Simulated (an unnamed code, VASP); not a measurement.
# SrAs2Pd2 in two plane-wave programs, part 2 of 2

Aim: how closely do two programs agree when they are given the same cell, functional and k mesh? The structure shown comes from an earlier run, which isn't shown and may have moved the atoms alone.

VASP 6.6.1 and the unnamed code.

So far: The structure; the unnamed code: elastic constants, LDA.

## (3) VASP: elastic constants, LDA

Level of this step: LDA; plane waves and PAW (Sr_sv, As, Pd) (VASP).

The same cell, functional (in two slightly different forms), mesh and smearing now go to VASP, with its own data sets.

Lines of VASP's logs that name or quote its potential files are left out.

File INCAR:

```
SYSTEM = SrAs2Pd2
PREC = Accurate
ENCUT = 500
EDIFF = 1E-08
NELM = 120
ISMEAR = 1
SIGMA = 0.25
LREAL = .FALSE.
ALGO = Normal
GGA = PW92
NBANDS = 26
LASPH = .TRUE.
LORBIT = 11
LWAVE = .FALSE.
LCHARG = .FALSE.
ISIF = 3
IBRION = 6
NFREE = 2
POTIM = 0.015
NSW = 1
GGA_COMPAT = .FALSE.
KPAR = 2
```

File POSCAR:

```
SrAs2Pd2
1.0
   -2.1701091928      2.1701091928      5.0083854703
    2.1701091928     -2.1701091928      5.0083854703
    2.1701091928      2.1701091928     -5.0083854703
Sr As Pd
1 2 2
Direct
    0.0000000000      0.0000000000      0.0000000000
    0.6257981826      0.6257981826      0.0000000000
    0.3742018174      0.3742018174      0.0000000000
    0.7500000000      0.2500000000      0.5000000000
    0.2500000000      0.7500000000      0.5000000000
```

File KPOINTS:

```
Automatic mesh
0
Gamma
4 4 4
0 0 0
```

The projector-augmented-wave data sets are Sr_sv, As and Pd (LDA family, release 64).

Started as:

```
$ mpirun -np 2 vasp_std
```

Numbers of over 12 decimals in the logs are rounded to 6 here.

What it wrote:

```text
[banner, memory and clock lines left out]
running    2 mpi-ranks, on    1 nodes
 distrk:  each k-point on    1 cores,    2 groups
 distr:  one band on    1 cores,    1 groups

 POSCAR found type information on POSCAR SrAsPd
 POSCAR found :  3 types and       5 ions
|                                                                             |
|               ----> ADVICE to this user running VASP <----                  |
|                                                                             |
|     You enforced a specific xc type in the INCAR file but a different       |
|     [... a line on the potential file left out ...]
|     I HOPE YOU KNOW WHAT YOU ARE DOING!                                     |
|                                                                             |

 LDA part: xc-table for (Slater(with rela. corr.)+PW92), standard interpolation
 POSCAR, INCAR and KPOINTS ok, starting setup
 FFT: planning ... GRIDC
 FFT: planning ... GRID_SOFT
 FFT: planning ... GRID
 WAVECAR not read
 entering main loop
       N       E                     dE             d eps       ncg     rms          rms(c)
DAV:   1     0.219310175501E+03    0.21931E+03   -0.19308E+04   676   0.141E+03
DAV:   2    -0.189175223171E+02   -0.23823E+03   -0.23096E+03   752   0.293E+02
DAV:   3    -0.300792948681E+02   -0.11162E+02   -0.11062E+02   974   0.577E+01
DAV:   4    -0.303762126843E+02   -0.29692E+00   -0.29647E+00   936   0.813E+00
DAV:   5    -0.303792042085E+02   -0.29915E-02   -0.29909E-02   922   0.863E-01    0.244E+01
DAV:   6    -0.299605832831E+02    0.41862E+00   -0.33972E+00   790   0.140E+01    0.121E+01
DAV:   7    -0.298639833988E+02    0.96600E-01   -0.13407E+00   798   0.950E+00    0.644E+00
DAV:   8    -0.297835480710E+02    0.80435E-01   -0.23303E-01   766   0.403E+00    0.678E-01
DAV:   9    -0.297829496220E+02    0.59845E-03   -0.24512E-02   832   0.902E-01    0.283E-01
DAV:  10    -0.297828192593E+02    0.13036E-03   -0.28692E-03   910   0.395E-01    0.116E-01
DAV:  11    -0.297828380629E+02   -0.18804E-04   -0.19360E-04   894   0.104E-01    0.407E-02
DAV:  12    -0.297828284088E+02    0.96541E-05   -0.49368E-05   816   0.550E-02    0.477E-03
DAV:  13    -0.297828284099E+02   -0.10582E-08   -0.44112E-06   880   0.110E-02    0.228E-03
DAV:  14    -0.297828283920E+02    0.17901E-07   -0.18272E-07   912   0.210E-03    0.165E-03
DAV:  15    -0.297828283766E+02    0.15360E-07   -0.69025E-08   880   0.192E-03    0.507E-04
DAV:  16    -0.297828283767E+02   -0.10914E-09   -0.11400E-08   528   0.565E-04
   1 F= -.29782828E+02 E0= -.29784037E+02  d E =0.362554E-02
[... from here on, the cycles between the ionic steps are left out ...]
   2 F= -.29773114E+02 E0= -.29774723E+02  d E =0.482722E-02
  17 F= -.29782277E+02 E0= -.29783481E+02  d E =0.361444E-02
  18 F= -.29782004E+02 E0= -.29783207E+02  d E =0.360777E-02
  19 F= -.29782004E+02 E0= -.29783207E+02  d E =0.360774E-02
  20 F= -.29781574E+02 E0= -.29783143E+02  d E =0.470729E-02
  21 F= -.29782192E+02 E0= -.29782978E+02  d E =0.235791E-02
  22 F= -.29782306E+02 E0= -.29783497E+02  d E =0.357337E-02
  23 F= -.29782306E+02 E0= -.29783497E+02  d E =0.357335E-02
  24 F= -.29782345E+02 E0= -.29783554E+02  d E =0.362581E-02
 Finite differences progress:
  Degree of freedom:  12/ 12
  Displacement:        1/  2
  Total:              23/ 24
 bond charge predicted
       N       E                     dE             d eps       ncg     rms          rms(c)
DAV:   1    -0.297778844864E+02    0.44609E-02   -0.43601E+00   940   0.897E+00    0.319E-01
DAV:   2    -0.297826758973E+02   -0.47914E-02   -0.52647E-02  1020   0.130E+00    0.158E-01
DAV:   3    -0.297825041931E+02    0.17170E-03   -0.12365E-03  1248   0.192E-01    0.109E-01
DAV:   4    -0.297823589480E+02    0.14525E-03   -0.64606E-04  1016   0.150E-01    0.284E-02
DAV:   5    -0.297823500918E+02    0.88562E-05   -0.69873E-05  1168   0.959E-02    0.157E-02
DAV:   6    -0.297823457957E+02    0.42962E-05   -0.11697E-05  1092   0.254E-02    0.757E-03
DAV:   7    -0.297823453956E+02    0.40006E-06   -0.37104E-06  1116   0.922E-03    0.190E-03
DAV:   8    -0.297823453728E+02    0.22819E-07   -0.21805E-07  1180   0.371E-03    0.680E-04
DAV:   9    -0.297823453705E+02    0.22410E-08   -0.25254E-08   782   0.120E-03
  25 F= -.29782345E+02 E0= -.29783554E+02  d E =0.362581E-02
 Finite differences progress:
  Degree of freedom:  12/ 12
  Displacement:        2/  2
  Total:              24/ 24
```

Hardware: 2 MPI ranks of Intel Xeon 6975P-C (Granite Rapids), shared host.

Parts of OUTCAR (step 3):

```text
ion  position               nearest neighbor table
   1  0.000  0.000  0.000-   4 3.31   5 3.31   4 3.31   5 3.31   4 3.31   5 3.31   4 3.31   5 3.31
                             2 3.32   2 3.32   3 3.32   3 3.32   2 3.32   3 3.32   2 3.32   3 3.32
   2  0.626  0.626  0.000-   4 2.50   5 2.50   5 2.50   4 2.50   3 2.52   1 3.32   1 3.32   1 3.32
                             1 3.32   1 3.75
   3  0.374  0.374  0.000-   4 2.50   5 2.50   5 2.50   4 2.50   2 2.52   1 3.32   1 3.32   1 3.32
                             1 3.32   1 3.75
   4  0.750  0.250  0.500-   2 2.50   3 2.50   3 2.50   2 2.50   5 3.07   5 3.07   5 3.07   5 3.07
                             1 3.31   1 3.31   1 3.31   1 3.31
   5  0.250  0.750  0.500-   2 2.50   3 2.50   3 2.50   2 2.50   4 3.07   4 3.07   4 3.07   4 3.07
                             1 3.31   1 3.31   1 3.31   1 3.31

  LATTYP: Found a body centered tetragonal cell.
 ALAT       =     4.3402183856
 C/A-ratio  =     2.3078956059

 Subroutine GETGRP returns: Found 16 space group operations
 (whereof 16 operations were pure point group operations)

The static configuration has the point symmetry D_4h.

 Found     13 irreducible k-points:

   k-points           NKPTS =     13   k-points in BZ     NKDIM =     13   number of bands    NBANDS=     26

   dimension x,y,z NGX =    48 NGY =   48 NGZ =   48
   dimension x,y,z NGXF=    96 NGYF=   96 NGZF=   96

   ENCUT  =  500.0 eV  36.75 Ry    6.06 a.u.  10.71 10.71 10.71*2*pi/ulx,y,z

   NELECT =      40.0000    total number of electrons

 k-points in reciprocal lattice and weights: Automatic mesh
   0.00000000  0.00000000  0.00000000       0.016
   0.25000000 -0.00000000  0.00000000       0.125
   0.50000000 -0.00000000  0.00000000       0.062
   0.25000000  0.25000000  0.00000000       0.125
   0.50000000  0.25000000  0.00000000       0.250
  -0.25000000  0.25000000  0.00000000       0.062
   0.50000000  0.50000000  0.00000000       0.031
   0.25000000  0.25000000  0.25000000       0.031
  -0.25000000  0.25000000  0.25000000       0.062
   0.50000000  0.50000000  0.25000000       0.062
  -0.25000000  0.50000000  0.25000000       0.125
  -0.25000000 -0.25000000  0.25000000       0.031
   0.50000000  0.50000000  0.50000000       0.016

 average (electrostatic) potential at core
       1 -33.5807       2 -51.3955       3 -51.3855       4 -74.0159       5 -74.0159

 E-fermi :   6.8400

 k-point     1 :       0.0000    0.0000    0.0000
  band No.  band energies     occupation
    ...
     15       4.5211      2.00000
     16       4.6305      2.00000
     17       5.4002      2.00000
     18       5.4057      2.00000
     19       5.5922      2.00000
     20       7.6410     -0.00006
     21       7.6543     -0.00004
     22       7.6657     -0.00003
     23       9.1530     -0.00000
     24      10.9262     -0.00000
    ...

 k-point     2 :       0.2500   -0.0000    0.0000
  band No.  band energies     occupation
    ...
     16       4.3956      2.00000
     17       4.4892      2.00000
     18       4.8174      2.00000
     19       6.5158      2.06946
     20       6.6714      1.90107
     21       7.5683     -0.00030
     22       9.0845     -0.00000
     23      10.1687     -0.00000
     24      10.5017     -0.00000
     25      11.5142     -0.00000
    ...

 k-point     3 :       0.5000   -0.0000    0.0000
  band No.  band energies     occupation
    ...
     15       3.7558      2.00000
     16       3.7775      2.00000
     17       4.2057      2.00000
     18       5.0724      2.00000
     19       6.4984      2.06587
     20       7.6607     -0.00004
     21       8.3446     -0.00000
     22       8.4155     -0.00000
     23       9.7650     -0.00000
     24      10.2413     -0.00000
    ...

 Eigenvectors and eigenvalues of the dynamical matrix
 ----------------------------------------------------

   1 f  =    6.373413 THz    40.045334 2PiTHz  212.594170 cm-1    26.358306 meV
             X         Y         Z           dx          dy          dz
      0.000000  0.000000  0.000000     0.000000    0.000000    0.000000
      0.000000  0.000000  6.268477     0.000000    0.000000    0.707107
      0.000000  0.000000  3.748294    -0.000000   -0.000000   -0.707107
      0.000000  2.170109  2.504193    -0.000000    0.000000    0.000000
      2.170109  0.000000  2.504193     0.000000   -0.000000    0.000000

   2 f  =    6.018294 THz    37.814056 2PiTHz  200.748678 cm-1    24.889653 meV
             X         Y         Z           dx          dy          dz
      0.000000  0.000000  0.000000    -0.000000   -0.000000   -0.000000
      0.000000  0.000000  6.268477     0.033966   -0.606339    0.000000
      0.000000  0.000000  3.748294    -0.033966    0.606339   -0.000000
      0.000000  2.170109  2.504193    -0.020259   -0.361647    0.000000
      2.170109  0.000000  2.504193     0.020259    0.361647    0.000000

   3 f  =    6.018294 THz    37.814056 2PiTHz  200.748678 cm-1    24.889653 meV
             X         Y         Z           dx          dy          dz
      0.000000  0.000000  0.000000     0.000000   -0.000000   -0.000000
      0.000000  0.000000  6.268477     0.606339    0.033966   -0.000000
      0.000000  0.000000  3.748294    -0.606339   -0.033966    0.000000
      0.000000  2.170109  2.504193    -0.361647    0.020259    0.000000
      2.170109  0.000000  2.504193     0.361647   -0.020259    0.000000

   4 f  =    5.677895 THz    35.675267 2PiTHz  189.394195 cm-1    23.481877 meV
             X         Y         Z           dx          dy          dz
      0.000000  0.000000  0.000000    -0.204918    0.039469   -0.000000
      0.000000  0.000000  6.268477     0.563079   -0.108453    0.000000
      0.000000  0.000000  3.748294     0.563079   -0.108453   -0.000000
      0.000000  2.170109  2.504193    -0.379553    0.073105   -0.000000
      2.170109  0.000000  2.504193    -0.379553    0.073105    0.000000

   5 f  =    5.677895 THz    35.675267 2PiTHz  189.394195 cm-1    23.481877 meV
             X         Y         Z           dx          dy          dz
      0.000000  0.000000  0.000000     0.039469    0.204918   -0.000000
      0.000000  0.000000  6.268477    -0.108453   -0.563079   -0.000000
      0.000000  0.000000  3.748294    -0.108453   -0.563079    0.000000
      0.000000  2.170109  2.504193     0.073105    0.379553    0.000000
      2.170109  0.000000  2.504193     0.073105    0.379553    0.000000

   6 f  =    4.867136 THz    30.581115 2PiTHz  162.350168 cm-1    20.128846 meV
             X         Y         Z           dx          dy          dz
      0.000000  0.000000  0.000000     0.000000    0.000000    0.229677
      0.000000  0.000000  6.268477    -0.000000   -0.000000    0.472368
      0.000000  0.000000  3.748294    -0.000000   -0.000000    0.472368
      0.000000  2.170109  2.504193    -0.000000    0.000000   -0.500492
      2.170109  0.000000  2.504193    -0.000000   -0.000000   -0.500492

   7 f  =    4.064212 THz    25.536197 2PiTHz  135.567521 cm-1    16.808223 meV
             X         Y         Z           dx          dy          dz
      0.000000  0.000000  0.000000     0.000000   -0.000000   -0.867534
      0.000000  0.000000  6.268477    -0.000000    0.000000    0.332462
      0.000000  0.000000  3.748294    -0.000000    0.000000    0.332462
      0.000000  2.170109  2.504193    -0.000000   -0.000000    0.114724
      2.170109  0.000000  2.504193    -0.000000   -0.000000    0.114724

   8 f  =    3.560117 THz    22.368877 2PiTHz  118.752732 cm-1    14.723456 meV
             X         Y         Z           dx          dy          dz
      0.000000  0.000000  0.000000     0.016898    0.872676    0.000000
      0.000000  0.000000  6.268477    -0.001337   -0.069058    0.000000
      0.000000  0.000000  3.748294    -0.001337   -0.069058   -0.000000
      0.000000  2.170109  2.504193    -0.006546   -0.338026    0.000000
      2.170109  0.000000  2.504193    -0.006546   -0.338026    0.000000

   9 f  =    3.560117 THz    22.368877 2PiTHz  118.752732 cm-1    14.723456 meV
             X         Y         Z           dx          dy          dz
      0.000000  0.000000  0.000000    -0.872676    0.016898   -0.000000
      0.000000  0.000000  6.268477     0.069058   -0.001337    0.000000
      0.000000  0.000000  3.748294     0.069058   -0.001337    0.000000
      0.000000  2.170109  2.504193     0.338026   -0.006546    0.000000
      2.170109  0.000000  2.504193     0.338026   -0.006546   -0.000000

  10 f  =    2.722610 THz    17.106661 2PiTHz   90.816484 cm-1    11.259804 meV
             X         Y         Z           dx          dy          dz
      0.000000  0.000000  0.000000     0.000000    0.000000    0.000000
      0.000000  0.000000  6.268477    -0.000000    0.000000   -0.000000
      0.000000  0.000000  3.748294     0.000000   -0.000000   -0.000000
      0.000000  2.170109  2.504193    -0.000000   -0.000000    0.707107
      2.170109  0.000000  2.504193     0.000000    0.000000   -0.707107

  11 f/i=    0.000400 THz     0.002515 2PiTHz    0.013351 cm-1     0.001655 meV
             X         Y         Z           dx          dy          dz
      0.000000  0.000000  0.000000     0.417079    0.143688   -0.000000
      0.000000  0.000000  6.268477     0.385686    0.132872   -0.000000
      0.000000  0.000000  3.748294     0.385686    0.132872   -0.000000
      0.000000  2.170109  2.504193     0.459588    0.158332   -0.000000
      2.170109  0.000000  2.504193     0.459588    0.158332   -0.000000

  12 f/i=    0.000400 THz     0.002515 2PiTHz    0.013351 cm-1     0.001655 meV
             X         Y         Z           dx          dy          dz
      0.000000  0.000000  0.000000    -0.143688    0.417079   -0.000000
      0.000000  0.000000  6.268477    -0.132872    0.385686   -0.000000
      0.000000  0.000000  3.748294    -0.132872    0.385686   -0.000000
      0.000000  2.170109  2.504193    -0.158332    0.459588   -0.000000
      2.170109  0.000000  2.504193    -0.158332    0.459588   -0.000000

  13 f/i=    0.000435 THz     0.002733 2PiTHz    0.014511 cm-1     0.001799 meV
             X         Y         Z           dx          dy          dz
      0.000000  0.000000  0.000000     0.000000   -0.000000   -0.441173
      0.000000  0.000000  6.268477     0.000000   -0.000000   -0.407844
      0.000000  0.000000  3.748294     0.000000   -0.000000   -0.407844
      0.000000  2.170109  2.504193     0.000000   -0.000000   -0.486154
      2.170109  0.000000  2.504193     0.000000   -0.000000   -0.486154

  14 f/i=    0.961156 THz     6.039122 2PiTHz   32.060717 cm-1     3.975020 meV
             X         Y         Z           dx          dy          dz
      0.000000  0.000000  0.000000     0.000000    0.000000    0.000000
      0.000000  0.000000  6.268477     0.175196    0.317026    0.000000
      0.000000  0.000000  3.748294    -0.175196   -0.317026    0.000000
      0.000000  2.170109  2.504193     0.293734   -0.531528    0.000000
      2.170109  0.000000  2.504193    -0.293734    0.531528    0.000000

  15 f/i=    0.961156 THz     6.039122 2PiTHz   32.060717 cm-1     3.975020 meV
             X         Y         Z           dx          dy          dz
      0.000000  0.000000  0.000000    -0.000000   -0.000000   -0.000000
      0.000000  0.000000  6.268477     0.317026   -0.175196   -0.000000
      0.000000  0.000000  3.748294    -0.317026    0.175196   -0.000000
      0.000000  2.170109  2.504193     0.531528    0.293734   -0.000000
      2.170109  0.000000  2.504193    -0.531528   -0.293734   -0.000000

 ELASTIC MODULI CONTR FROM IONIC RELAXATION (kBar)
 Direction    XX          YY          ZZ          XY          YZ          ZX
 --------------------------------------------------------------------------------
 XX        -422.4176   -124.4569      8.5502      0.0000     -0.0000      0.0000
 YY        -124.4569   -422.4176      8.5502      0.0000     -0.0000      0.0000
 ZZ           8.5502      8.5502     -0.2674      0.0000      0.0000     -0.0000
 XY           0.0000      0.0000      0.0000      0.0000      0.0000      0.0000
 YZ          -0.0000     -0.0000      0.0000      0.0000   -132.3019      0.0000
 ZX           0.0000      0.0000     -0.0000      0.0000      0.0000   -132.3018
 --------------------------------------------------------------------------------

 TOTAL ELASTIC MODULI (kBar)
 Direction    XX          YY          ZZ          XY          YZ          ZX
 --------------------------------------------------------------------------------
 XX        1663.9097    446.0301    791.8518      0.0000     -0.0000      0.0000
 YY         446.0301   1663.9097    791.8518      0.0000     -0.0000      0.0000
 ZZ         791.8518    791.8518   1608.6991      0.0000      0.0000     -0.0000
 XY           0.0000      0.0000      0.0000    157.3088      0.0000      0.0000
 YZ          -0.0000     -0.0000      0.0000      0.0000    498.5790      0.0000
 ZX           0.0000      0.0000     -0.0000      0.0000      0.0000    498.5791
 --------------------------------------------------------------------------------

 total charge
# of ion       s       p       d       tot
------------------------------------------
    1        2.011   5.774   0.269   8.054
    2        1.226   1.487   0.081   2.794
    3        1.226   1.487   0.081   2.794
    4        0.477   0.528   8.655   9.660
    5        0.477   0.528   8.655   9.660
--------------------------------------------------
tot          5.416   9.805  17.741  32.962

[... 3 further parts left out ...]
```

CONTCAR:

```
SrAs2Pd2
   1.00000000000000
    -2.1701091928000000    2.1701091928000000    5.0083854703000004
     2.1701091928000000   -2.1701091928000000    5.0083854703000004
     2.1701091928000000    2.1701091928000000   -5.0083854703000004
  Sr              As              Pd
     1     2     2
Direct
     0.0000000000000000    0.0000000000000000    0.0000000000000000
     0.6257981826000005    0.6257981826000005    0.0000000000000000
     0.3742018173999995    0.3742018173999995    0.0000000000000000
     0.7485025114291870    0.2485025114291870    0.5000000000000000
     0.2500000000000000    0.7500000000000000    0.5000000000000000
```

With imaginary modes the cell is no minimum, so the ionic parts of its dielectric, piezoelectric and elastic tensors have no meaning.

Levels, forces or a CONTCAR printed for this step are those of its last displaced cell, not of the structure at rest.

## (4) Side by side

Known differences besides the potentials themselves: the data sets hold 76 valence electrons in the unnamed code (on its default PAW (the set named soft_2) files) and 40 in VASP; the cutoff is 420 eV in the unnamed code and 500 eV in VASP; VASP's log shows a relativistic correction to its local exchange, the unnamed code's none; VASP takes each elastic constant from one size of strain, the unnamed code from those that its log lists. Total energies have different zeros and are not compared.

Both answers:

```csv
quantity,unnamed code,VASP,difference
C11 (GPa),164.0,166.4,-1.46 %
C22 (GPa),164.0,166.4,-1.46 %
C33 (GPa),157.8,160.9,-1.91 %
C12 (GPa),43.6,44.6,-2.18 %
C13 (GPa),77.0,79.2,-2.82 %
C23 (GPa),77.0,79.2,-2.82 %
C44 (GPa),21.5,49.9,-56.89 %
C55 (GPa),21.5,49.9,-56.89 %
C66 (GPa),15.5,15.7,-1.55 %
```

## (5) Other set-ups

Further runs change the set-up of one program: the unnamed code's method, potentials or start, or VASP's data sets, cutoff or form of LDA. The table gives the unnamed code less VASP for each quantity, since a change that brings one quantity closer may part another.

```
                                                                  run  C11 (%)  C22 (%)  C33 (%)  C12 (%)  C13 (%)  C23 (%)
                                                             as above     -1.5     -1.5     -1.9     -2.2     -2.8     -2.8
VASP with the data sets Sr_sv, As_sv_GW and Pd and a cutoff of 600 eV     -1.6     -1.6     -3.0      3.0     -1.7     -1.7
```

## (6) Outcome

```yaml
difference_in_c44_elastic_constants_lda: -57 %
```

What this shows: The difference in C44 is -57 % (elastic constants, LDA), beyond the 5 % picked in this series as the mark of a large difference. The data sets hold unlike numbers of valence electrons (76 in the unnamed code and 40 in VASP), so part of the differences may come from the potentials. Elastic constants, LDA, VASP with the data sets Sr_sv, As_sv_GW and Pd and a cutoff of 600 eV: the difference in C33 goes from -1.9 to -3.0 %; the difference in C12 goes from -2.2 to 3.0 %; the difference in C13 goes from -2.8 to -1.7 %; the difference in C23 goes from -2.8 to -1.7 %. How closely two codes agree says nothing of how well the functional describes the real material.

[Lines on the potential files, build, host, timing and source positions are cut from VASP's logs without a mark.]

[Logs are printed without paths, hosts, clocks, repeated set-up lines and the standing remarks that a program may print on its own settings, such as how far it seeks lower states.]

[Hosts, paths, dates, database ids (printed as entryN), source tags and the programs' standing remarks are cut or masked in the printed files.]

[VASP runs that did not converge can be left out without a line of their own.]
